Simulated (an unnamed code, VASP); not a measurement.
# GaS (P6_3/mmc) in two plane-wave programs

Wanted: the spread between two codes on one cell, functional and k mesh. The two relaxations start from unlike cells of this crystal (the structure described is the unnamed code's start), so only their ends are compared.

Program: the unnamed code. Level of theory: plane waves, with VASP 6.6.1 beside it; PBEsol. Results are calculated unless marked as measured.

### 1. Set-up

The structure is hexagonal, space group P6_3/mmc (No. 194). The conventional cell has a = 3.593 Å, b = 3.593 Å, c = 16.015 Å, α = 90.00°, β = 90.00°, γ = 120.00°. Nearest to Ga lie 3 S at 2.33 Å and 1 Ga at 2.45 Å. Nearest to S lie 3 Ga at 2.33 Å. Farther neighbours and most contacts between anions are not listed.

Structure file:

```xyz
8
Lattice="3.5932 0.0000 0.0000 -1.7966 3.1118 0.0000 0.0000 0.0000 16.0147" Properties=species:S:1:pos:R:3 pbc="T T T"
Ga    0.0000    2.0750    5.2280
Ga    1.7970    1.0370   13.2348
Ga    1.7970    1.0370   10.7868
Ga    0.0000    2.0750    2.7790
S     0.0000    2.0750   14.3028
S     1.7970    1.0370    6.2960
S     1.7970    1.0370    1.7110
S     0.0000    2.0750    9.7188
```

### 2. VASP: relaxation of cell and atoms, PBEsol

The relaxed volume is the usual yardstick between codes: in a stiff, nearly cubic crystal its relative difference is about their pressure difference at one cell divided by the bulk modulus.

Lines of VASP's logs that name or quote its potential files are left out.

INCAR

```
SYSTEM = GaS
PREC = Accurate
ENCUT = 500
EDIFF = 1E-07
NELM = 120
ISMEAR = 0
SIGMA = 0.01
LREAL = .FALSE.
ALGO = Normal
GGA = PS
NBANDS = 47
LORBIT = 11
LWAVE = .FALSE.
LCHARG = .FALSE.
ISIF = 3
IBRION = 2
NSW = 80
EDIFFG = -0.005
LASPH = .TRUE.
GGA_COMPAT = .FALSE.
NELMIN = 4
EFERMI = MIDGAP
KPAR = 2
```

POSCAR

```
GaS
1.0
    3.5654529234      0.0000383886      0.0000000000
   -1.7826937152      3.0878862562      0.0000000000
    0.0000000000      0.0000000000     16.0515654433
Ga S
4 4
Direct
    0.3333987070      0.6666984613      0.3258770511
    0.6667310965      0.3333515912      0.8258688351
    0.6667310965      0.3333515912      0.6741106837
    0.3333987070      0.6666984613      0.1741024677
    0.3333987711      0.6666988795      0.8936077606
    0.6667313946      0.3333513303      0.3936220466
    0.6667313946      0.3333513303      0.1063574722
    0.3333987711      0.6666988795      0.6063717581
```

KPOINTS

```
Automatic mesh
0
Gamma
9 9 2
0 0 0
```

PAW data sets: Ga_d and S (PBE family, release 64).

Launch:

```console
$ mpirun -np 2 vasp_std
```

Numbers of over 12 decimals in the logs are rounded to 6 here.

The program printed:

```text
[banner, memory and clock lines left out]
running    2 mpi-ranks, on    1 nodes
 distrk:  each k-point on    1 cores,    2 groups
 distr:  one band on    1 cores,    1 groups

 POSCAR found type information on POSCAR GaS
 POSCAR found :  2 types and       8 ions
|                                                                             |
|               ----> ADVICE to this user running VASP <----                  |
|                                                                             |
|     You enforced a specific xc type in the INCAR file but a different       |
|     [... a line on the potential file left out ...]
|     I HOPE YOU KNOW WHAT YOU ARE DOING!                                     |
|                                                                             |

 LDA part: xc-table for (Slater+PW92), standard interpolation
 POSCAR, INCAR and KPOINTS ok, starting setup
 FFT: planning ... GRIDC
 FFT: planning ... GRID_SOFT
 FFT: planning ... GRID
 WAVECAR not read
 entering main loop
       N       E                     dE             d eps       ncg     rms          rms(c)
DAV:   1     0.755144483679E+03    0.75514E+03   -0.34029E+04  8349   0.231E+03
DAV:   2     0.971747317688E+02   -0.65797E+03   -0.63248E+03  8270   0.637E+02
DAV:   3    -0.271879756459E+02   -0.12436E+03   -0.11981E+03  9026   0.186E+02
DAV:   4    -0.367957669449E+02   -0.96078E+01   -0.95308E+01  9803   0.533E+01
DAV:   5    -0.371398001230E+02   -0.34403E+00   -0.34363E+00 10667   0.978E+00    0.131E+01
DAV:   6    -0.362939105380E+02    0.84589E+00   -0.15027E+00 11387   0.192E+01    0.838E+00
DAV:   7    -0.362027477015E+02    0.91163E-01   -0.12112E+00  9485   0.600E+00    0.110E+00
DAV:   8    -0.361920004597E+02    0.10747E-01   -0.25024E-01  9951   0.500E+00    0.134E+00
DAV:   9    -0.361933677727E+02   -0.13673E-02   -0.24382E-02  9882   0.107E+00    0.250E-01
DAV:  10    -0.361925114786E+02    0.85629E-03   -0.34289E-03 10977   0.446E-01    0.293E-01
DAV:  11    -0.361927691295E+02   -0.25765E-03   -0.27692E-03  8972   0.266E-01    0.884E-02
DAV:  12    -0.361927178250E+02    0.51305E-04   -0.30761E-04  9920   0.156E-01    0.206E-02
DAV:  13    -0.361927374248E+02   -0.19600E-04   -0.87539E-05  9462   0.528E-02    0.185E-02
DAV:  14    -0.361927354918E+02    0.19330E-05   -0.24252E-05  9782   0.410E-02    0.775E-03
DAV:  15    -0.361927358863E+02   -0.39446E-06   -0.33035E-06 10285   0.994E-03    0.293E-03
DAV:  16    -0.361927361221E+02   -0.23585E-06   -0.45744E-07  7909   0.319E-03    0.126E-03
DAV:  17    -0.361927361987E+02   -0.76605E-07   -0.77844E-08  5578   0.213E-03
   1 F= -.36192736E+02 E0= -.36192736E+02  d E =-.361927E+02
 curvature:   0.00 expect dE= 0.000E+00 dE for cont linesearch  0.000E+00
 trial: gam= 0.00000 g(F)=  0.484E-05 g(S)=  0.112E-04 ort = 0.000E+00 (trialstep = 0.100E+01)
 search vector abs. value=  0.160E-04
 bond charge predicted
       N       E                     dE             d eps       ncg     rms          rms(c)
DAV:   1    -0.361927895725E+02   -0.53450E-04   -0.18749E-03  9480   0.280E-01    0.435E-02
DAV:   2    -0.361927587798E+02    0.30793E-04   -0.18577E-04  9086   0.162E-01    0.226E-02
DAV:   3    -0.361927449997E+02    0.13780E-04   -0.37031E-05 11981   0.377E-02    0.905E-03
DAV:   4    -0.361927441117E+02    0.88802E-06   -0.67396E-06  9754   0.141E-02    0.294E-03
DAV:   5    -0.361927442380E+02   -0.12631E-06   -0.72049E-07  9276   0.593E-03    0.110E-03
DAV:   6    -0.361927442973E+02   -0.59328E-07   -0.65149E-08  5387   0.332E-03
   2 F= -.36192744E+02 E0= -.36192744E+02  d E =-.809859E-05
 trial-energy change:   -0.000008  1 .order   -0.000008   -0.000016   -0.000000
 step:   1.0073(harm=  1.0073)  dis= 0.00020  next Energy=   -36.192744 (dE=-0.806E-05)
 reached required accuracy - stopping structural energy minimisation
```

From OUTCAR (step 2):

```text
ion  position               nearest neighbor table
   1  0.333  0.667  0.326-   6 2.33   6 2.33   6 2.33   4 2.44
   2  0.667  0.333  0.826-   5 2.33   5 2.33   5 2.33   3 2.44
   3  0.667  0.333  0.674-   8 2.33   8 2.33   8 2.33   2 2.44
   4  0.333  0.667  0.174-   7 2.33   7 2.33   7 2.33   1 2.44
   5  0.333  0.667  0.894-   2 2.33   2 2.33   2 2.33
   6  0.667  0.333  0.394-   1 2.33   1 2.33   1 2.33
   7  0.667  0.333  0.106-   4 2.33   4 2.33   4 2.33
   8  0.333  0.667  0.606-   3 2.33   3 2.33   3 2.33

  LATTYP: Found a simple monoclinic cell.
 ALAT       =     3.5654529236
 B/A-ratio  =     4.5019709381
 C/A-ratio  =     1.0000229639
 COS(beta)  =    -0.4999700096

 Subroutine GETGRP returns: Found  2 space group operations
 (whereof  1 operations were pure point group operations)

The static configuration has the point symmetry C_1 .
 The point group associated with its full space group is C_1h.

 Found     82 irreducible k-points:

   k-points           NKPTS =     82   k-points in BZ     NKDIM =     82   number of bands    NBANDS=     47

   dimension x,y,z NGX =    28 NGY =   28 NGZ =  120
   dimension x,y,z NGXF=    56 NGYF=   56 NGZF=  240

   ENCUT  =  500.0 eV  36.75 Ry    6.06 a.u.   6.50  6.50 29.27*2*pi/ulx,y,z

   NELECT =      76.0000    total number of electrons

 k-points in reciprocal lattice and weights: Automatic mesh
   0.00000000  0.00000000  0.00000000       0.006
   0.11111111 -0.00000000  0.00000000       0.012
   0.22222222 -0.00000000  0.00000000       0.012
   0.33333333  0.00000000  0.00000000       0.012
   0.44444444 -0.00000000  0.00000000       0.012
  -0.00000000  0.11111111  0.00000000       0.012
   0.11111111  0.11111111  0.00000000       0.012
   0.22222222  0.11111111  0.00000000       0.012
   0.33333333  0.11111111  0.00000000       0.012
[...]
-0.22222222  0.44444444  0.50000000       0.012
  -0.11111111  0.44444444  0.50000000       0.012

 average (electrostatic) potential at core
       1 -66.3819       2 -66.3818       3 -66.3818       4 -66.3819       5 -87.9537
       6 -87.9536       7 -87.9536       8 -87.9537

 E-fermi :   4.2944

 k-point     1 :       0.0000    0.0000    0.0000
  band No.  band energies     occupation
    ...
     34       2.1631      2.00000
     35       2.2192      2.00000
     36       2.2195      2.00000
     37       2.2432      2.00000
     38       3.4090      2.00000
     39       5.3478      0.00000
     40       5.9318      0.00000
     41       6.5117      0.00000
     42       6.6232      0.00000
     43       8.2741      0.00000
    ...

 k-point     2 :       0.1111   -0.0000    0.0000
  band No.  band energies     occupation
    ...
     34       1.9201      2.00000
     35       1.9775      2.00000
     36       2.0452      2.00000
     37       2.4780      2.00000
     38       3.3710      2.00000
     39       6.0477      0.00000
     40       6.4780      0.00000
     41       7.0207      0.00000
     42       7.1486      0.00000
     43       7.8375      0.00000
    ...

 k-point     3 :       0.2222   -0.0000    0.0000
  band No.  band energies     occupation
    ...
     34       1.4810      2.00000
     35       1.5690      2.00000
     36       1.6517      2.00000
     37       2.6056      2.00000
     38       3.1091      2.00000
     39       6.1657      0.00000
     40       6.4657      0.00000
     41       6.5735      0.00000
     42       6.6173      0.00000
     43       8.4039      0.00000
    ...

  Total        0.0051005      0.0037903     -0.0043851     -0.0003464      0.0000000      0.0000000
  in kB        0.0462494      0.0343687     -0.0397621     -0.0031413      0.0000000      0.0000000
  external PRESSURE =       0.0136187 kB  Pullay stress =       0.0000000 kB

  energy-cutoff  :      500.00
  volume of cell :      176.69
      direct lattice vectors                 reciprocal lattice vectors
     3.565617094  0.000018257  0.000000000     0.280455533  0.161916661  0.000000000
    -1.782793235  3.087972695  0.000000000    -0.000001658  0.323836103  0.000000000
     0.000000000  0.000000000 16.047488251     0.000000000  0.000000000  0.062315048

 POSITION                                       TOTAL-FORCE (eV/Angst)
 -----------------------------------------------------------------------------------
      0.00019      2.05875      5.22931         0.000057     -0.000126      0.003665
      1.78301      1.02940     13.25296        -0.000056      0.000125      0.004004
      1.78301      1.02940     10.81794        -0.000056      0.000125     -0.004004
      0.00019      2.05875      2.79411         0.000057     -0.000126     -0.003665
      0.00019      2.05875     14.34034         0.000072     -0.000139      0.002580
      1.78301      1.02940      6.31678        -0.000072      0.000140      0.001629
      1.78301      1.02940      1.70663        -0.000072      0.000140     -0.001629
      0.00019      2.05875      9.73056         0.000072     -0.000139     -0.002580
 -----------------------------------------------------------------------------------
    total drift:                               -0.000028     -0.000006      0.000005

  FREE ENERGIE OF THE ION-ELECTRON SYSTEM (eV)
  ---------------------------------------------------
  free  energy   TOTEN  =       -36.1927442973 eV

  energy  without entropy=      -36.1927442973  energy(sigma->0) =      -36.19274430

 reached required accuracy - stopping structural energy minimisation

 total charge
# of ion       s       p       d       tot
------------------------------------------
    1        0.877   0.787  10.019  11.683
    2        0.877   0.787  10.019  11.683
    3        0.877   0.787  10.019  11.683
    4        0.877   0.787  10.019  11.683
    5        1.342   2.360   0.000   3.702
    6        1.342   2.360   0.000   3.702
    7        1.342   2.360   0.000   3.702
    8        1.342   2.360   0.000   3.702
--------------------------------------------------
tot          8.876  12.589  40.076  61.542

[... 3 further parts left out ...]
```

The run keeps the 2 symmetry operations of its start, so it cannot find a distortion of lower symmetry.

[end of part 1 of 2]

[Lines on the potential files, build, host, timing and source positions are cut from VASP's logs without a mark.]

[Logs are printed without paths, hosts, clocks, repeated set-up lines and the standing remarks that a program may print on its own settings, such as how far it seeks lower states.]

[Hosts, paths, dates, database ids (printed as entryN), source tags and the programs' standing remarks are cut or masked in the printed files.]

[VASP runs that did not converge can be left out without a line of their own.]
